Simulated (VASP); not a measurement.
# Ir3Rh (I4/mmm) in VASP: further runs

Runs on Ir3Rh. Level: PBEsol. Tasks: single point.

Program: VASP 6.6.1. These are calculated values, not measurements. Logs are shortened: lines on timing, memory, paths and dates and some standing lists are left out, and cuts for length are marked.

**1. The cell of the first run**

It takes space group I4/mmm (No. 139, tetragonal). Conventional cell: a = 4.007 Å, b = 4.007 Å, c = 7.792 Å, α = 90.00°, β = 90.00°, γ = 90.00°. Within 3.7 Å of Ir (site symmetry -4m2) lie 8 Ir at 2.79 to 2.83 Å and 4 Rh at 2.79 Å. Ir (site symmetry 4/mmm) has 8 Ir at 2.79 Å and 4 Rh at 2.83 Å within 3.7 Å. Rh (site symmetry 4/mmm) has 12 Ir at 2.79 to 2.83 Å within 3.7 Å.

**2. Single point, PBEsol (strained)**

Input file INCAR:

```
SYSTEM = Ir3Rh
PREC = Accurate
ENCUT = 520
EDIFF = 1E-6
ISMEAR = 0
SIGMA = 0.1
LREAL = .False.
LASPH = .True.
NELM = 100
ALGO = Normal
ISIF = 2
LWAVE = .False.
LCHARG = .True.
GGA = PS
LELF = .True.
LVHAR = .True.
NBANDS = 29
```

Input file KPOINTS:

```
regular mesh
0
Gamma
  16 16 16
  0 0 0
```

Input file POSCAR:

```
Ir3Rh
1.0
   -2.0033942666      2.0033942666      3.8962390213
    2.0033942666     -2.0033942666      3.8962390213
    2.0033942666      2.0033942666     -3.8962390213
Ir Rh
3 1
Direct
    0.7500000000      0.2500000000      0.5000000000
    0.2500000000      0.7500000000      0.5000000000
    0.5000000000      0.5000000000      0.0000000000
    0.0000000000      0.0000000000      0.0000000000
```

Potentials or basis: VASP PAW PBE potentials, release 64 (Ir, Rh_pv).

Run with:

```console
$ cat potpaw_PBE.64/Ir/POTCAR potpaw_PBE.64/Rh_pv/POTCAR > POTCAR
$ mpirun -np 1 vasp_std > vasp.out
```

OUTCAR:

```text
SYSTEM = Ir3Rh
   PREC = Accurate
   ENCUT = 520
   EDIFF = 1E-6
   ISMEAR = 0
   LREAL = .False.
   LASPH = .True.
   NELM = 100
   ISIF = 2
   GGA = PS

 ion  position               nearest neighbor table
   1  0.750  0.250  0.500-   3 2.79   4 2.79   3 2.79   4 2.79   3 2.79   4 2.79   3 2.79   4 2.79
                             2 2.83   2 2.83   2 2.83   2 2.83
   2  0.250  0.750  0.500-   4 2.79   3 2.79   3 2.79   4 2.79   3 2.79   4 2.79   4 2.79   3 2.79
                             1 2.83   1 2.83   1 2.83   1 2.83
   3  0.500  0.500  0.000-   2 2.79   1 2.79   1 2.79   2 2.79   1 2.79   2 2.79   2 2.79   1 2.79
                             4 2.83   4 2.83   4 2.83   4 2.83
   4  0.000  0.000  0.000-   1 2.79   2 2.79   1 2.79   2 2.79   1 2.79   2 2.79   1 2.79   2 2.79
                             3 2.83   3 2.83   3 2.83   3 2.83

  LATTYP: Found a body centered tetragonal cell.
 ALAT       =     4.0067885332
 C/A-ratio  =     1.9448188937

  Lattice vectors:

 A1 = (  -2.0033942666,   2.0033942666,   3.8962390213)
 A2 = (   2.0033942666,  -2.0033942666,   3.8962390213)
 A3 = (   2.0033942666,   2.0033942666,  -3.8962390213)

Analysis of symmetry for initial positions (statically):
=====================================================================
 Subroutine PRICEL returns:
 Original cell was already a primitive cell.

 Routine SETGRP: Setting up the symmetry group for a
 body centered tetragonal supercell.

 Subroutine GETGRP returns: Found 16 space group operations
 (whereof 16 operations were pure point group operations)
 out of a pool of 16 trial point group operations.

The static configuration has the point symmetry D_4h.

Analysis of symmetry for dynamics (positions and initial velocities):
=====================================================================
 Subroutine PRICEL returns:
 Original cell was already a primitive cell.

 Routine SETGRP: Setting up the symmetry group for a
 body centered tetragonal supercell.

 Subroutine GETGRP returns: Found 16 space group operations
 (whereof 16 operations were pure point group operations)
 out of a pool of 16 trial point group operations.

The dynamic configuration has the point symmetry D_4h.

 Subroutine INISYM returns: Found 16 space group operations
 (whereof 16 operations are pure point group operations),
 and found     1 'primitive' translations

----------------------------------------------------------------------------------------

                                     Primitive cell

  volume of cell :      62.5516

  direct lattice vectors                    reciprocal lattice vectors
    -2.003394267  2.003394267  3.896239021     0.000000000  0.249576436  0.128328883
     2.003394267 -2.003394267  3.896239021     0.249576436  0.000000000  0.128328883
     2.003394267  2.003394267 -3.896239021     0.249576436  0.249576436  0.000000000

  length of vectors
     4.817453237  4.817453237  4.817453237     0.280636240  0.280636240  0.352954380

  position of ions in fractional coordinates (direct lattice)
     0.750000000  0.250000000  0.500000000
     0.250000000  0.750000000  0.500000000
     0.500000000  0.500000000  0.000000000
     0.000000000  0.000000000  0.000000000

  ion indices of the primitive-cell ions
   primitive index   ion index
                 1           1
                 2           2
                 3           3
                 4           4

----------------------------------------------------------------------------------------

 KPOINTS: regular mesh

Automatic generation of k-mesh.
 Grid dimensions read from file:
 generate k-points for:   16   16   16

 Generating k-lattice:

  Cartesian coordinates                     Fractional coordinates (reciprocal lattice)
     0.000000000  0.015598527  0.008020555     0.062500000  0.000000000  0.000000000
     0.015598527  0.000000000  0.008020555     0.000000000  0.062500000  0.000000000
     0.015598527  0.015598527  0.000000000     0.000000000  0.000000000  0.062500000

  Length of vectors
     0.017539765  0.017539765  0.022059649

  Shift w.r.t. Gamma in fractional coordinates (k-lattice)
     0.000000000  0.000000000  0.000000000

 Subroutine IBZKPT returns following result:
 ===========================================

 Found    349 irreducible k-points:

 Following reciprocal coordinates:
            Coordinates               Weight
  0.000000  0.000000  0.000000      1.000000
  0.062500 -0.000000  0.000000      8.000000
  0.125000 -0.000000  0.000000      8.000000
  0.187500 -0.000000  0.000000      8.000000
  0.250000 -0.000000  0.000000      8.000000
  0.312500 -0.000000  0.000000      8.000000
[... 16 lines left out ...]
 -0.125000  0.062500 -0.000000     16.000000
 -0.062500  0.062500  0.000000      4.000000
 [... further k-points ...]
   k-points           NKPTS =    349   k-points in BZ     NKDIM =    349   number of bands    NBANDS=     29
   number of dos      NEDOS =    301   number of ions     NIONS =      4
   total plane-waves  NPLWV =  46656
   dimension x,y,z NGX =    36 NGY =   36 NGZ =   36
   dimension x,y,z NGXF=    72 NGYF=   72 NGZF=   72
   ions per type =               3   1
   NGX,Y,Z   is equivalent  to a cutoff of  12.42, 12.42, 12.42 a.u.
   NGXF,Y,Z  is equivalent  to a cutoff of  24.85, 24.85, 24.85 a.u.
 SYSTEM =  Ir3Rh
   PREC   = accura    normal or accurate (medium, high low for compatibility)
   ISTART =      0    job   : 0-new  1-cont  2-samecut
   ICHARG =      2    charge: 1-file 2-atom 10-const
   ISPIN  =      1    spin polarized calculation?
   LNONCOLLINEAR =      F non collinear calculations
   LSORBIT =      F    spin-orbit coupling
   LASPH  =      T    aspherical Exc in radial PAW
   ENCUT  =  520.0 eV  38.22 Ry    6.18 a.u.   8.96  8.96  8.96*2*pi/ulx,y,z
   NELM   =    100;   NELMIN=  2; NELMDL= -5     # of ELM steps
   EDIFF  = 0.1E-05   stopping-criterion for ELM
   LREAL  =      F    real-space projection
   EDIFFG = 0.1E-04   stopping-criterion for IOM
   NSW    =      0    number of steps for IOM
   IBRION =     -1    ionic relax: 0-MD 1-quasi-New 2-CG
   NFREE  =      0    steps in history (QN), initial steepest desc. (CG)
   ISIF   =      2    stress and relaxation
   ISYM   =      2    0-nonsym 1-usesym 2-fastsym
   POTIM  = 0.5000    time-step for ionic-motion
   TEBEG  =    0.0;   TEEND  =   0.0 temperature during run
   PSTRESS=    0.0 pullay stress
   NELECT =      42.0000    total number of electrons
   NUPDOWN=      -1.0000    fix difference up-down
   EMIN   =  10.00;   EMAX   =-10.00  energy-range for DOS
   EFERMI =   0.00;   METHOD = LEGACY
   ISMEAR =     0;   SIGMA  =   0.10  broadening in eV -4-tet -1-fermi 0-gaus
   EFERMI_NEDOS =   21; number of points for ismear=-14 and -15
   IALGO  =     38    algorithm
   IMIX   =      4    mixing-type and parameters
     AMIX     =   0.40;   BMIX     =  1.00
     AMIX_MAG =   1.60;   BMIX_MAG =  1.00
  volume/ion in A,a.u.               =      15.64       105.53
  Fermi-wavevector in a.u.,A,eV,Ry     =   1.433546  2.709010 27.960728  2.055056
  Thomas-Fermi vector in A             =   2.553053
   LORBIT       =      0    0 simple, 1 ext, 2 COOP (PROOUT), +10 PAW based schemes
   GGA     = PS    functional components
   LHFCALC =     F    Hartree Fock is set to
   AEXX    =    0.0000 exact exchange contribution
   IVDW    =     0    specifies the selected vdW correction
   LEPSILON=     F    determine dielectric tensor
   LRPA    =     F    only Hartree local field effects (RPA)
 non-spin polarized calculation
 Gauss-broadening in eV      SIGMA  =   0.10
  energy-cutoff  :      520.00
  volume of cell :       62.55
 maximum number of plane-waves:      1734
   NGX = 17   NGY = 17   NGZ = 17

 number of electron      42.0000001 magnetization

 Free energy of the ion-electron system (eV)
  ---------------------------------------------------
  ext. energy  EPLUGINS =         0.00000000
  ---------------------------------------------------
  free energy    TOTEN  =       -36.90200562 eV

  energy without entropy =      -36.87829816  energy(sigma->0) =      -36.89015189

 E-fermi :   8.7765     XC(G=0): -13.4963

 val. band max:        8.7756369887   @ k =  -0.4375   0.4375   0.4375
 cond. band min:       8.7794151062   @ k =  -0.2500   0.4375   0.0625
 fundamental gap:      0.0037781175
 Fermi energy:         8.7765268842

 k-point     1 :       0.0000    0.0000    0.0000
  band No.  band energies     occupation
      1     -37.8259      2.00000
      2     -37.8259      2.00000
      3     -37.8097      2.00000
      4      -0.6337      2.00000
      5       2.4199      2.00000
      6       2.8256      2.00000
[... 21 lines left out ...]
     28      17.0211      0.00000
     29      17.0211      0.00000

 k-point     2 :       0.0625   -0.0000    0.0000
  band No.  band energies     occupation
      1     -37.8261      2.00000
      2     -37.8259      2.00000
      3     -37.8097      2.00000
      4      -0.5707      2.00000
      5       2.4622      2.00000
      6       2.8630      2.00000
[... 21 lines left out ...]
     28      16.9418      0.00000
     29      17.2618      0.00000

 k-point     3 :       0.1250   -0.0000    0.0000
  band No.  band energies     occupation
      1     -37.8265      2.00000
      2     -37.8260      2.00000
      3     -37.8098      2.00000
      4      -0.3840      2.00000
      5       2.5875      2.00000
      6       2.9743      2.00000
[... 21 lines left out ...]
     28      16.9036      0.00000
     29      17.5890      0.00000

 k-point     4 :       0.1875   -0.0000    0.0000
  band No.  band energies     occupation
      1     -37.8271      2.00000
      2     -37.8261      2.00000
      3     -37.8099      2.00000
      4      -0.0812      2.00000
      5       2.7899      2.00000
      6       3.1565      2.00000
[... 597 lines left out ...]
     28      16.5653      0.00000
     29      17.1752      0.00000

 k-point    23 :      -0.1250    0.0625   -0.0000
  band No.  band energies     occupation
      1     -37.8266      2.00000
      2     -37.8261      2.00000
      3     -37.8098      2.00000
      4      -0.3736      2.00000
      5       2.5981      2.00000
      6       2.9940      2.00000
[... 21 lines left out ...]
     28      16.5118      0.00000
     29      16.9146      0.00000

 k-point    24 :      -0.0625    0.0625    0.0000
  band No.  band energies     occupation
      1     -37.8262      2.00000
      2     -37.8260      2.00000
      3     -37.8097      2.00000
      4      -0.5340      2.00000
      5       2.4907      2.00000
      6       2.8902      2.00000
[... 21 lines left out ...]
     28      16.6388      0.00000
     29      17.0845      0.00000

 [... further k-points ...]

------------------------ aborting loop because EDIFF is reached ----------------------------------------

  FORCE on cell =-STRESS in cart. coord.  units (eV):
  Direction    XX          YY          ZZ          XY          YZ          ZX
  --------------------------------------------------------------------------------------
  -------------------------------------------------------------------------------------
  Total      -13.2405360    -13.2405360    -10.4204708      0.0000000      0.0000000      0.0000000
  in kB     -339.1389835   -339.1389835   -266.9067083      0.0000000      0.0000000      0.0000000
  external PRESSURE =    -315.0615584 kB  Pullay stress =       0.0000000 kB

 VOLUME and BASIS-vectors are now :
 -----------------------------------------------------------------------------
  energy-cutoff  :      520.00
  volume of cell :       62.55
      direct lattice vectors                 reciprocal lattice vectors
    -2.003394267  2.003394267  3.896239021     0.000000000  0.249576436  0.128328883
     2.003394267 -2.003394267  3.896239021     0.249576436  0.000000000  0.128328883
     2.003394267  2.003394267 -3.896239021     0.249576436  0.249576436  0.000000000

 POSITION                                       TOTAL-FORCE (eV/Angst)
 -----------------------------------------------------------------------------------
      0.00000      2.00339      1.94812         0.000000     -0.000000      0.000000
      2.00339      0.00000      1.94812        -0.000000      0.000000      0.000000
      0.00000      0.00000      3.89624        -0.000000      0.000000     -0.000000
      0.00000      0.00000      0.00000        -0.000000      0.000000     -0.000000
 -----------------------------------------------------------------------------------
    total drift:                               -0.000000      0.000000      0.000000

  FREE ENERGIE OF THE ION-ELECTRON SYSTEM (eV)
  ---------------------------------------------------
  free  energy   TOTEN  =       -36.9020056196 eV

  energy  without entropy=      -36.8782981566  energy(sigma->0) =      -36.89015189
```

Run time: 10 min. Hardware: 1 thread of Intel Xeon 6975P-C (Granite Rapids), shared host; peak memory 0.64 GiB.

Results:

| Quantity | Value |
| --- | --- |
| Free energy | -36.9020 eV |
| Pressure | -31.5 GPa |
| Band gap on the k mesh | zero (bands 21 and 22 overlap by 1.74 eV) |

Stress tensor (GPa, compression positive):
```
-33.91   0.00   0.00
  0.00 -33.91   0.00
  0.00   0.00 -26.69
```

Levels at points of the mesh, in eV from the Fermi level:
| k point | band 19 | band 20 | band 21 | band 22 | band 23 | band 24 |
| --- | --- | --- | --- | --- | --- | --- |
| (0.00, 0.00, 0.00) | -0.75 | 0.65 | 0.74 | 1.13 | 1.13 | 1.22 |
| (0.50, 0.00, 0.00) | -1.27 | -1.26 | -1.19 | 0.05 | 0.38 | 0.50 |
| (0.50, 0.50, 0.00) | -1.03 | -0.22 | -0.09 | 0.46 | 0.71 | 0.73 |
| (0.50, 0.50, 0.50) | -0.16 | 0.56 | 0.73 | 0.80 | 1.22 | 1.26 |

Caveat: the cell differs from its parent crystal (strained); the cell stands under tension; the PAW data sets were made with another functional, which shifts forces and pressure a little; spin-orbit coupling is left out, which moves the levels of the heavy elements.

**3. Single point, PBEsol (strained)**

INCAR is that of step 2.

Input file KPOINTS:

```
Automatic mesh
0
Gamma
  16 16 16
  0 0 0
```

Input file POSCAR:

```
Ir3Rh
1.0
   -1.9935301507      1.9935301507      3.7612061894
    1.9935301507     -1.9935301507      3.7612061894
    1.9935301507      1.9935301507     -3.7612061894
Ir Rh
3 1
Direct
    0.7500000000      0.2500000000      0.5000000000
    0.2500000000      0.7500000000      0.5000000000
    0.5000000000      0.5000000000      0.0000000000
    0.0000000000      0.0000000000      0.0000000000
```

Potentials or basis: VASP PAW PBE potentials, release 64 (Ir, Rh_pv).

Run with:

```console
$ cat potpaw_PBE.64/Ir/POTCAR potpaw_PBE.64/Rh_pv/POTCAR > POTCAR
$ mpirun -np 1 vasp_std > vasp.out
```

It took 10 min on 1 thread of Intel Xeon 6975P-C (Granite Rapids), shared host; peak memory 0.61 GiB.

Results (log left out):

```yaml
Free_energy: -37.2699 eV
Pressure: -21.2 GPa
Band_gap_on_the_k_mesh: zero (bands 21 and 22 overlap by 1.74 eV)
```

Stress tensor (GPa, compression positive):
```
-26.54   0.00   0.00
  0.00 -26.54   0.00
  0.00   0.00 -10.37
```

Levels at points of the mesh, in eV from the Fermi level:
```tsv
k point	band 18	band 19	band 20	band 21	band 22	band 23	band 24	band 25
(0.00, 0.00, 0.00)	-1.21	-0.61	0.66	0.71	1.16	1.25	1.25	2.88
(0.50, 0.00, 0.00)	-1.36	-1.30	-1.24	-1.21	0.08	0.45	0.56	0.94
(0.50, 0.50, 0.00)	-1.40	-1.18	-0.32	-0.20	0.40	0.70	0.88	1.01
(0.50, 0.50, 0.50)	-0.61	-0.30	0.60	0.65	0.85	1.16	1.50	1.50
```

Caveat: the cell differs from its parent crystal (strained); the cell stands under tension; the PAW data sets were made with another functional, which shifts forces and pressure a little; spin-orbit coupling is left out, which moves the levels of the heavy elements.

**4. Single point, PBEsol (strained)**

Input file INCAR:

```
SYSTEM = Ir3Rh
PREC     = Accurate       ! precision mode
ENCUT    = 520            ! plane-wave cutoff, eV
EDIFF    = 1E-7           ! SCF threshold, eV
ISMEAR   = 0              ! smearing method
SIGMA    = 0.1            ! smearing width, eV
LREAL    = .FALSE.        ! projectors in reciprocal space
LASPH    = .TRUE.         ! aspherical terms in the spheres
NELM     = 100            ! most SCF steps
ALGO     = Normal         ! electronic algorithm
ISIF     = 2              ! what is computed and relaxed
LWAVE    = .FALSE.        ! write WAVECAR
LCHARG   = .FALSE.        ! write CHGCAR
GGA      = PS             ! functional
NBANDS   = 29             ! bands
```

Input file KPOINTS:

```
Automatic mesh
0
G
  16 16 16
  0 0 0
```

Input file POSCAR:

```
Ir3Rh
1.0
   -1.9901909363      1.9901909363      3.8698011760
    1.9901909363     -1.9901909363      3.8698011760
    1.9901909363      1.9901909363     -3.8698011760
Ir Rh
3 1
Direct
    0.7500000000      0.2500000000      0.5000000000
    0.2500000000      0.7500000000      0.5000000000
    0.5000000000      0.5000000000      0.0000000000
    0.0000000000      0.0000000000      0.0000000000
```

Run with:

```console
$ cat potpaw_PBE.64/Ir/POTCAR potpaw_PBE.64/Rh_pv/POTCAR > POTCAR
$ mpirun -np 1 vasp_std > vasp.out
```

Wall time 13 min (1 thread of Intel Xeon 6975P-C (Granite Rapids), shared host); peak memory 0.62 GiB.

The run converged. Its results:

```yaml
Free_energy: -37.1295 eV
Pressure: -27.4 GPa
Band_gap_on_the_k_mesh: zero (bands 21 and 22 overlap by 1.80 eV)
```

Stress tensor (GPa, compression positive):
```
-30.00   0.00   0.00
  0.00 -30.00   0.00
  0.00   0.00 -22.28
```

Levels at points of the mesh, in eV from the Fermi level:
```
           k point  band 18  band 19  band 20  band 21  band 22  band 23  band 24  band 25
(0.00, 0.00, 0.00)    -1.19    -0.77     0.68     0.77     1.18     1.18     1.27     2.45
(0.50, 0.00, 0.00)    -1.39    -1.32    -1.30    -1.24     0.05     0.39     0.52     0.88
(0.50, 0.50, 0.00)    -1.28    -1.07    -0.27    -0.14     0.48     0.74     0.76     0.86
(0.50, 0.50, 0.50)    -0.48    -0.17     0.58     0.76     0.83     1.26     1.30     1.30
```

Caveat: the cell differs from its parent crystal (strained); the cell stands under tension; the PAW data sets were made with another functional, which shifts forces and pressure a little; spin-orbit coupling is left out, which moves the levels of the heavy elements.

**5. Overview**

| cell | gap on the mesh (eV) | pressure (GPa) |
| --- | --- | --- |
| a = 4.817 Å, angles 130.9, 130.9, 72.0°, 4 atoms | none | -31.5 |
| a = 4.701 Å, angles 129.8, 129.8, 73.7°, 4 atoms | none | -21.2 |
| a = 4.785 Å, angles 130.8, 130.8, 72.1°, 4 atoms | none | -27.4 |

Alike in all rows: task single point; level PBEsol; potentials or basis VASP PAW PBE potentials, release 64 (Ir, Rh_pv); no spin polarisation; k mesh 16 × 16 × 16; cutoff (eV) 520; smearing gaussian 0.1 eV.

Caveats: the cell stands under tension; the PAW data sets were made with another functional, which shifts forces and pressure a little; spin-orbit coupling is left out, which moves the levels of the heavy elements.

Absolute energies hang on the potentials; compare differences alone.
